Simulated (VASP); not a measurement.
# Lattice of Re2C across functionals and dispersion corrections, part 2 of 3

How much does the cell of Re2C depend on the functional? The start is a computed cell from the Materials Project.

VASP 6.6.1, plane waves and PAW; the level of theory is named at each step.

Still holding for the runs below: The k-mesh is coarse for a metal.

So far. Step 2 (Relaxation with LDA): It ends with a largest force of 0.008 eV/Å and a pressure of -0.05 GPa. The conventional cell has a = 2.832 and c = 9.813 Å.

## (3) Relaxation with PBEsol

This step: PBEsol; plane waves and PAW (Re, C) (VASP 6.6.1).

PBEsol restores the gradient expansion of exchange and is tuned for the cells of solids.

Contents of INCAR:

```
SYSTEM = Re2C
PREC = Accurate
ENCUT = 560
EDIFF = 1E-06
NELM = 100
ISMEAR = -1
SIGMA = 0.05
LREAL = .FALSE.
ALGO = Normal
GGA = PS
NBANDS = 24
LASPH = .TRUE.
LORBIT = 11
LWAVE = .FALSE.
LCHARG = .FALSE.
KPAR = 4
IBRION = 2
NSW = 60
ISIF = 3
EDIFFG = -0.01
```

Contents of POSCAR:

```
Re2C
1.0
    2.8557741595      0.0000000000      0.0000000000
   -1.4278870797      2.4731729696      0.0000000000
    0.0000000000      0.0000000000      9.8628597200
Re C
4 2
Direct
    0.3333333300      0.6666666700      0.6083498100
    0.6666666700      0.3333333300      0.1083498100
    0.6666666700      0.3333333300      0.3916501900
    0.3333333300      0.6666666700      0.8916501900
    0.3333333300      0.6666666700      0.2500000000
    0.6666666700      0.3333333300      0.7500000000
```

Contents of KPOINTS:

```
Automatic mesh
0
Gamma
9 9 3
0 0 0
```

The projector-augmented-wave data sets are Re and C (PBE family, release 64).

The run is started by

```
$ mpirun -np 4 vasp_std
```

The log of the run:

```text
[banner, memory and clock lines left out]
running    4 mpi-ranks, on    1 nodes
 distrk:  each k-point on    1 cores,    4 groups
 distr:  one band on    1 cores,    1 groups

 POSCAR found type information on POSCAR ReC
 POSCAR found :  2 types and       6 ions
 [... a notice as in an earlier step ...]

 LDA part: xc-table for (Slater+PW92), standard interpolation
 POSCAR, INCAR and KPOINTS ok, starting setup
 FFT: planning ... GRIDC
 FFT: planning ... GRID_SOFT
 FFT: planning ... GRID
 WAVECAR not read
 entering main loop
       N       E                     dE             d eps       ncg     rms          rms(c)
DAV:   1     0.260556432304E+03    0.26056E+03   -0.16639E+04  2160   0.193E+03
DAV:   2    -0.364801962660E+02   -0.29704E+03   -0.27620E+03  2216   0.763E+02
DAV:   3    -0.751914804446E+02   -0.38711E+02   -0.36524E+02  2168   0.384E+02
DAV:   4    -0.795464483656E+02   -0.43550E+01   -0.40637E+01  2000   0.975E+01
DAV:   5    -0.800048158379E+02   -0.45837E+00   -0.45115E+00  2120   0.234E+01    0.791E+01
DAV:   6    -0.740217059817E+02    0.59831E+01   -0.34381E+01  2272   0.863E+01    0.242E+01
DAV:   7    -0.733697750498E+02    0.65193E+00   -0.56091E+00  1968   0.240E+01    0.110E+01
DAV:   8    -0.733073363910E+02    0.62439E-01   -0.71509E-01  1960   0.157E+01    0.655E-01
DAV:   9    -0.732846806973E+02    0.22656E-01   -0.14638E-01  2168   0.456E+00    0.424E-01
DAV:  10    -0.732835921900E+02    0.10885E-02   -0.23300E-02  2088   0.201E+00    0.443E-01
DAV:  11    -0.732827936502E+02    0.79854E-03   -0.64442E-03  2200   0.113E+00    0.147E-01
DAV:  12    -0.732827891327E+02    0.45175E-05   -0.11088E-03  1928   0.402E-01    0.105E-01
DAV:  13    -0.732827433372E+02    0.45796E-04   -0.13209E-04  2120   0.171E-01    0.423E-02
DAV:  14    -0.732827331479E+02    0.10189E-04   -0.11681E-04  2224   0.956E-02    0.784E-03
DAV:  15    -0.732827324949E+02    0.65297E-06   -0.29154E-06  1280   0.359E-02
   1 F= -.73282732E+02 E0= -.73273160E+02  d E =-.732827E+02
 curvature:   0.00 expect dE= 0.000E+00 dE for cont linesearch  0.000E+00
 trial: gam= 0.00000 g(F)=  0.795E-03 g(S)=  0.170E+00 ort = 0.000E+00 (trialstep = 0.100E+01)
 search vector abs. value=  0.171E+00
 bond charge predicted
       N       E                     dE             d eps       ncg     rms          rms(c)
DAV:   1    -0.732661401020E+02    0.16593E-01   -0.34362E+01  1352   0.279E+02    0.204E+01
DAV:   2    -0.731303908968E+02    0.13575E+00   -0.45683E-01  1760   0.187E+01    0.725E+00
DAV:   3    -0.730661798895E+02    0.64211E-01   -0.10470E-01  1896   0.880E+00    0.457E-01
DAV:   4    -0.730629542131E+02    0.32257E-02   -0.11112E-02  2040   0.151E+00    0.443E-01
DAV:   5    -0.730628664783E+02    0.87735E-04   -0.14779E-03  2096   0.592E-01    0.232E-01
DAV:   6    -0.730629220468E+02   -0.55568E-04   -0.29286E-04  2256   0.314E-01    0.533E-02
DAV:   7    -0.730629310881E+02   -0.90413E-05   -0.27067E-05  2016   0.724E-02    0.834E-03
DAV:   8    -0.730629329766E+02   -0.18885E-05   -0.18378E-06  1208   0.575E-02    0.214E-03
DAV:   9    -0.730629325986E+02    0.37801E-06   -0.52525E-07  1128   0.195E-02
   2 F= -.73062933E+02 E0= -.73053865E+02  d E =0.219800E+00
[...]
3 F= -.73302665E+02 E0= -.73293184E+02  d E =-.199322E-01
[...]
4 F= -.73302674E+02 E0= -.73293195E+02  d E =-.199416E-01
[...]
5 F= -.73302668E+02 E0= -.73293191E+02  d E =-.199355E-01
[...]
6 F= -.73302184E+02 E0= -.73293031E+02  d E =0.483711E-03
[...]
7 F= -.73303439E+02 E0= -.73294101E+02  d E =-.771285E-03
[...]
8 F= -.73303391E+02 E0= -.73294046E+02  d E =0.479015E-04
 trial-energy change:    0.000048  1 .order    0.000038   -0.000096    0.000171
 step:   0.2326(harm=  0.2701)  dis= 0.00014  next Energy=   -73.303454 (dE=-0.145E-04)
 bond charge predicted
       N       E                     dE             d eps       ncg     rms          rms(c)
DAV:   1    -0.733034741631E+02   -0.82405E-04   -0.56084E-03  1736   0.283E+00    0.216E-01
DAV:   2    -0.733034612839E+02    0.12879E-04   -0.12541E-04  1952   0.195E-01    0.798E-02
DAV:   3    -0.733034537176E+02    0.75664E-05   -0.18139E-05  1848   0.101E-01    0.492E-03
DAV:   4    -0.733034536322E+02    0.85338E-07   -0.16652E-06  1072   0.194E-02
   9 F= -.73303454E+02 E0= -.73294113E+02  d E =-.143264E-04
 curvature:  -0.13 expect dE=-0.163E-05 dE for cont linesearch -0.816E-11
 trial: gam= 0.09430 g(F)=  0.633E-05 g(S)=  0.578E-05 ort = 0.880E-07 (trialstep = 0.648E+00)
 search vector abs. value=  0.133E-04
 reached required accuracy - stopping structural energy minimisation
```

Elapsed: 92 s, on 4 MPI ranks of Intel Xeon Platinum 8259CL at 2.50GHz (Skylake/Cascade Lake), shared host; peak memory 0.95 GiB; 6.1 min of CPU time.

Parts of OUTCAR (step 3):

```text
 Found     24 irreducible k-points:

   NELECT =      36.0000    total number of electrons

 E-fermi :   8.8250

 k-point     1 :       0.0000    0.0000    0.0000
  band No.  band energies     occupation
    ...
     14       6.7826      2.00000
     15       6.7826      2.00000
     16       6.8769      2.00000
     17       6.8769      2.00000
     18       6.9314      2.00000
     19       9.0985      0.00839
     20       9.1864      0.00145
     21       9.1864      0.00145
     22       9.3324      0.00008
     23       9.3324      0.00008
    ...

 k-point     2 :       0.1111    0.0000    0.0000
  band No.  band energies     occupation
    ...
     15       6.7316      2.00000
     16       6.8075      2.00000
     17       6.8191      2.00000
     18       7.2082      2.00000
     19       7.6869      2.00000
     20       9.1739      0.00186
     21       9.1841      0.00152
     22       9.5636      0.00000
     23      10.3588      0.00000
     24      10.7922      0.00000

  Total       -0.0189558     -0.0189558     -0.0008424     -0.0000000      0.0000000     -0.0000000
  in kB       -0.4424641     -0.4424641     -0.0196621     -0.0000000      0.0000000     -0.0000000
  external PRESSURE =      -0.3015301 kB  Pullay stress =       0.0000000 kB

  energy-cutoff  :      560.00
  volume of cell :       68.64
      direct lattice vectors                 reciprocal lattice vectors
     2.838348977 -0.000000000  0.000000000     0.352317494  0.203410600  0.000000000
    -1.419174489  2.458082319 -0.000000000     0.000000000  0.406821201  0.000000000
    -0.000000000 -0.000000000  9.838116744    -0.000000000  0.000000000  0.101645470

 POSITION                                       TOTAL-FORCE (eV/Angst)
 -----------------------------------------------------------------------------------
     -0.00000      1.63872      5.98314        -0.000000     -0.000000      0.005727
      1.41917      0.81936      1.06408        -0.000000     -0.000000      0.005727
      1.41917      0.81936      3.85498         0.000000      0.000000     -0.005727
     -0.00000      1.63872      8.77404         0.000000      0.000000     -0.005727
     -0.00000      1.63872      2.45953         0.000000     -0.000000      0.000000
      1.41917      0.81936      7.37859         0.000000      0.000000      0.000000
 -----------------------------------------------------------------------------------
    total drift:                               -0.000001      0.000001     -0.000000

  FREE ENERGIE OF THE ION-ELECTRON SYSTEM (eV)
  ---------------------------------------------------
  free  energy   TOTEN  =       -73.3034536322 eV

  energy  without entropy=      -73.2847715116  energy(sigma->0) =      -73.29411257

 total charge
# of ion       s       p       d       tot
------------------------------------------
    1        0.595   0.772   4.949   6.315
    2        0.595   0.772   4.949   6.315
    3        0.595   0.772   4.949   6.315
    4        0.595   0.772   4.949   6.315
    5        0.851   1.535   0.000   2.387
    6        0.851   1.535   0.000   2.387
--------------------------------------------------
tot          4.082   6.157  19.796  30.035

[... 9 parts as in an earlier step ...]

[... 5 further parts left out ...]
```

CONTCAR:

```
Re2C
   1.00000000000000
     2.8383489771466688   -0.0000000000003518    0.0000000000000000
    -1.4191744885239439    2.4580823190165813   -0.0000000000000000
    -0.0000000000000000   -0.0000000000000000    9.8381167437936714
  Re              C
     4     2
Direct
     0.3333333300000021    0.6666666699999979    0.6081590350747170
     0.6666666699999979    0.3333333300000021    0.1081590350747171
     0.6666666699999979    0.3333333300000021    0.3918409649252830
     0.3333333300000021    0.6666666699999979    0.8918409649252830
     0.3333333300000021    0.6666666699999979    0.2500000000000000
     0.6666666699999979    0.3333333300000021    0.7500000000000000
```

The PAW data sets were made with PBE, which is usual practice but a small mismatch for other functionals.

The steps of the relaxation:

```tsv
step	energy less that of the first step (eV)	largest force (eV/Å)	pressure (GPa)	volume (Å³)
1	0.0000	0.0642	-6.07	69.66
2	0.2198	0.0838	24.39	65.32
3	-0.0199	0.0718	-0.01	68.66
4	-0.0199	0.0726	0.08	68.64
5	-0.0199	0.0721	0.21	68.62
6	-0.0195	0.1178	0.00	68.61
7	-0.0207	0.0128	0.14	68.62
8	-0.0207	0.0083	-0.32	68.69
9	-0.0207	0.0057	-0.03	68.64
```

```tsv
conventional cell, symmetrised	before	after	change
a (Å)	2.856	2.838	-0.6 %
b (Å)	2.856	2.838	-0.6 %
c (Å)	9.863	9.838	-0.3 %
volume (Å³/atom)	11.61	11.44	-1.5 %
```

Final coordinates:

```xyz
6
Lattice="2.8383 0.0000 0.0000 -1.4192 2.4581 0.0000 0.0000 0.0000 9.8381" Properties=species:S:1:pos:R:3 pbc="T T T"
Re    0.0000    1.6387    5.9831
Re    1.4192    0.8194    1.0641
Re    1.4192    0.8194    3.8550
Re    0.0000    1.6387    8.7740
C     0.0000    1.6387    2.4595
C     1.4192    0.8194    7.3786
```

This step gave:

* free energy (TOTEN): -73.3035 eV
* energy at zero smearing: -73.2941 eV
* Fermi energy: 8.825 eV
* pressure: -0.03015 GPa
* SCF cycles over all ionic steps: 60

It ends at 11.44 Å³/atom, -1.5 % from the start, with -0.03 GPa left. The conventional cell has a = 2.838 and c = 9.838 Å.

## (4) Relaxation with r2SCAN

This step: r2SCAN; plane waves and PAW (Re, C) (VASP 6.6.1).

r2SCAN adds the kinetic-energy density, costs more than a GGA and is run with LASPH.

Changes to INCAR since step 3:

```diff
@@ -9,5 +9,5 @@
 ALGO = Normal
-GGA = PS
+METAGGA = R2SCAN
+LASPH = .TRUE.
 NBANDS = 24
-LASPH = .TRUE.
 LORBIT = 11
```

POSCAR is that of step 3.

KPOINTS is that of step 3.

The run is started by

```
$ mpirun -np 4 vasp_std
```

The log of the run:

```text
[banner, memory and clock lines left out]
running    4 mpi-ranks, on    1 nodes
[...]
[... a notice as in an earlier step ...]

 LDA part: xc-table for (None), standard interpolation
 POSCAR, INCAR and KPOINTS ok, starting setup
[...]
entering main loop
       N       E                     dE             d eps       ncg     rms          rms(c)
DAV:   1     0.127611948704E+03    0.12761E+03   -0.17226E+04  2112   0.202E+03
DAV:   2    -0.189792490669E+03   -0.31740E+03   -0.29524E+03  2192   0.803E+02
DAV:   3    -0.231561180325E+03   -0.41769E+02   -0.39325E+02  2152   0.415E+02
DAV:   4    -0.237169652206E+03   -0.56085E+01   -0.54122E+01  2040   0.102E+02
[...]
DAV:  14    -0.230020599809E+03    0.18826E-04   -0.11637E-04  2248   0.122E-01    0.551E-03
DAV:  15    -0.230020599306E+03    0.50311E-06   -0.11812E-05  1664   0.445E-02    0.115E-02
DAV:  16    -0.230020598650E+03    0.65557E-06   -0.73698E-07  1152   0.262E-02
   1 F= -.23002060E+03 E0= -.23001096E+03  d E =-.230021E+03
[... from here on, the cycles between the ionic steps are left out ...]
   2 F= -.23000727E+03 E0= -.22999814E+03  d E =0.133314E-01
   3 F= -.23002304E+03 E0= -.23001354E+03  d E =-.243867E-02
   4 F= -.23002246E+03 E0= -.23001313E+03  d E =0.581400E-03
   5 F= -.23002320E+03 E0= -.23001375E+03  d E =-.160892E-03
[...]
reached required accuracy - stopping structural energy minimisation
```

Elapsed: 2.8 min, on 4 MPI ranks; peak memory 0.99 GiB; 11 min of CPU time.

From OUTCAR (step 4):

```text
  Total        0.0134834      0.0134834      0.0170565      0.0000000     -0.0000000     -0.0000000
  in kB        0.3113611      0.3113611      0.3938708      0.0000000     -0.0000000     -0.0000000
  external PRESSURE =       0.3388644 kB  Pullay stress =       0.0000000 kB

 POSITION                                       TOTAL-FORCE (eV/Angst)
 -----------------------------------------------------------------------------------
     -0.00000      1.64585      5.99422         0.000000     -0.000000     -0.001151
      1.42535      0.82293      1.06495        -0.000000      0.000000     -0.001151
      1.42535      0.82293      3.86432         0.000000      0.000000      0.001151
     -0.00000      1.64585      8.79359         0.000000      0.000000      0.001151
     -0.00000      1.64585      2.46464        -0.000000     -0.000000      0.000000
      1.42535      0.82293      7.39391         0.000000      0.000000      0.000000
 -----------------------------------------------------------------------------------
    total drift:                               -0.000001      0.000001     -0.000000

  FREE ENERGIE OF THE ION-ELECTRON SYSTEM (eV)
  ---------------------------------------------------
  free  energy   TOTEN  =      -230.0231982128 eV

  energy  without entropy=     -230.0043094325  energy(sigma->0) =     -230.01375382

[... 2 parts as in an earlier step ...]

[... 2 further parts left out ...]
[key lines of the parts left out:]
E-fermi :   8.6792
```

The steps of the relaxation:

```tsv
step	energy less that of the first step (eV)	largest force (eV/Å)	pressure (GPa)	volume (Å³)
1	0.0000	0.1715	-1.53	69.66
2	0.0133	0.2617	5.18	68.55
3	-0.0024	0.0530	0.33	69.34
4	-0.0019	0.1129	-0.62	69.47
5	-0.0026	0.0012	0.03	69.38
```

```tsv
conventional cell, symmetrised	before	after	change
a (Å)	2.856	2.851	-0.2 %
b (Å)	2.856	2.851	-0.2 %
c (Å)	9.863	9.859	-0.0 %
volume (Å³/atom)	11.61	11.56	-0.4 %
```

The relaxed structure:

```xyz
6
Lattice="2.8507 0.0000 0.0000 -1.4253 2.4688 0.0000 0.0000 0.0000 9.8585" Properties=species:S:1:pos:R:3 pbc="T T T"
Re    0.0000    1.6459    5.9942
Re    1.4253    0.8229    1.0650
Re    1.4253    0.8229    3.8643
Re    0.0000    1.6459    8.7936
C     0.0000    1.6459    2.4646
C     1.4253    0.8229    7.3939
```

It ends at 11.56 Å³/atom, -0.4 % from the start, with 0.03 GPa left. The conventional cell has a = 2.851 and c = 9.859 Å.

## (5) Relaxation with r2SCAN + rVV10

This step: r2SCAN with rVV10; plane waves and PAW (Re, C) (VASP 6.6.1).

LUSE_VDW switches on a nonlocal correlation term for dispersion.

Changes to INCAR since step 4:

```diff
@@ -10,2 +10,6 @@
 METAGGA = R2SCAN
+LUSE_VDW = .TRUE.
+IVDW_NL = 2
+BPARAM = 11.95
+CPARAM = 0.0093
 LASPH = .TRUE.
```

POSCAR is that of step 4.

KPOINTS is that of step 4.

The run is started by

```
$ mpirun -np 4 vasp_std
```

The log of the run:

```text
[banner, memory and clock lines left out]
running    4 mpi-ranks, on    1 nodes
[...]
|                                                                             |
|               ----> ADVICE to this user running VASP <----                  |
|                                                                             |
|     You have switched on vdW-DFT.                                           |
|     This routine was written and supplied by Jiri Klimes. We recommend      |
|     that you carefully read and cite the following publications:            |
|       J. Klimes, D.R. Bowler, A. Michelides                                 |
|          J. Phys.: Cond Matt. 22 022201 (2010)                              |
|       J. Klimes, D.R. Bowler, A. Michelides                                 |
|          Phys. Rev. B. 83, 195131 (2011)                                    |
|     and references therein.                                                 |
|                                                                             |

[...]
DAV:  15    -0.229551375283E+03    0.42886E-06   -0.12047E-05  1648   0.443E-02    0.122E-02
Total rVV10 correction in eV:      0.4687344    54.6325316
Total rVV10 correction in eV:      0.4687344    54.6325316
Total rVV10 correction in eV:      0.4687344    54.6325316
Total rVV10 correction in eV:      0.4687344    54.6325316
DAV:  16    -0.229551374639E+03    0.64422E-06   -0.74754E-07  1152   0.268E-02
Total rVV10 correction in eV:      0.4687237    54.6325316
Total rVV10 correction in eV:      0.4687237    54.6325316
Total rVV10 correction in eV:      0.4687237    54.6325316
Total rVV10 correction in eV:      0.4687237    54.6325316
Total rVV10 correction in eV:      0.4687270    54.6325316
Total rVV10 correction in eV:      0.4687270    54.6325316
Total rVV10 correction in eV:      0.4687270    54.6325316
Total rVV10 correction in eV:      0.4687270    54.6325316
   1 F= -.22955137E+03 E0= -.22954172E+03  d E =-.229551E+03
[... from here on, the cycles between the ionic steps are left out ...]
   2 F= -.22950660E+03 E0= -.22949753E+03  d E =0.447708E-01
   3 F= -.22955698E+03 E0= -.22954746E+03  d E =-.560940E-02
   4 F= -.22955627E+03 E0= -.22954699E+03  d E =0.715758E-03
   5 F= -.22955735E+03 E0= -.22954792E+03  d E =-.364637E-03
[...]
reached required accuracy - stopping structural energy minimisation
```

The job ended after 9.1 min (4 MPI ranks; peak memory 1.6 GiB).

OUTCAR, selected parts (step 5):

```text
  Total       -0.0034085     -0.0034085      0.0171377     -0.0000000      0.0000000      0.0000000
  in kB       -0.0789462     -0.0789462      0.3969323     -0.0000000      0.0000000      0.0000000
  external PRESSURE =       0.0796800 kB  Pullay stress =       0.0000000 kB

 POSITION                                       TOTAL-FORCE (eV/Angst)
 -----------------------------------------------------------------------------------
     -0.00000      1.64388      5.99030         0.000000     -0.000000     -0.001427
      1.42364      0.82194      1.06397        -0.000000      0.000000     -0.001427
      1.42364      0.82194      3.86235        -0.000000      0.000000      0.001427
     -0.00000      1.64388      8.78867         0.000000     -0.000000      0.001427
     -0.00000      1.64388      2.46316        -0.000000     -0.000000     -0.000000
      1.42364      0.82194      7.38949         0.000000     -0.000000     -0.000000
 -----------------------------------------------------------------------------------
    total drift:                               -0.000001      0.000001     -0.000000

  FREE ENERGIE OF THE ION-ELECTRON SYSTEM (eV)
  ---------------------------------------------------
  free  energy   TOTEN  =      -229.5573486759 eV

  energy  without entropy=     -229.5384857584  energy(sigma->0) =     -229.54791722

[... 2 parts as in an earlier step ...]

[... 2 further parts left out ...]
[key lines of the parts left out:]
E-fermi :   8.7194
```

The steps of the relaxation:

```tsv
step	energy less that of the first step (eV)	largest force (eV/Å)	pressure (GPa)	volume (Å³)
1	0.0000	0.1842	-2.81	69.66
2	0.0448	0.2617	10.21	67.62
3	-0.0056	0.0808	0.30	69.14
4	-0.0049	0.1427	-0.50	69.23
5	-0.0060	0.0014	0.01	69.17
```

```tsv
conventional cell, symmetrised	before	after	change
a (Å)	2.856	2.847	-0.3 %
b (Å)	2.856	2.847	-0.3 %
c (Å)	9.863	9.853	-0.1 %
volume (Å³/atom)	11.61	11.53	-0.7 %
```

Final coordinates:

```
Re C
1.0
     2.84728    0.00000    0.00000
    -1.42364    2.46582    0.00000
     0.00000    0.00000    9.85265
Re C
4 2
Direct
  0.33333 0.66667 0.60799
  0.66667 0.33333 0.10799
  0.66667 0.33333 0.39201
  0.33333 0.66667 0.89201
  0.33333 0.66667 0.25000
  0.66667 0.33333 0.75000
```

It ends at 11.53 Å³/atom, -0.7 % from the start, with 0.01 GPa left. The conventional cell has a = 2.847 and c = 9.853 Å. Against plain r2SCAN, the dispersion term moves a by -0.1 % and c by -0.1 %.

(Part 2 of 3 ends here.)

[Lines on the potential files, build, host, timing and source positions are cut from VASP's logs without a mark.]

[Logs are printed without paths, hosts, clocks, repeated set-up lines and the standing remarks that a program may print on its own settings, such as how far it seeks lower states.]

[Hosts, paths, dates, database ids (printed as entryN), source tags and the programs' standing remarks are cut or masked in the printed files.]

[A measured line is paired with the nearest computed mode of its activity, which favours agreement.]

[In band tables of VASP the shares of atoms and orbitals are scaled to a sum of 1 inside the atoms' spheres.]
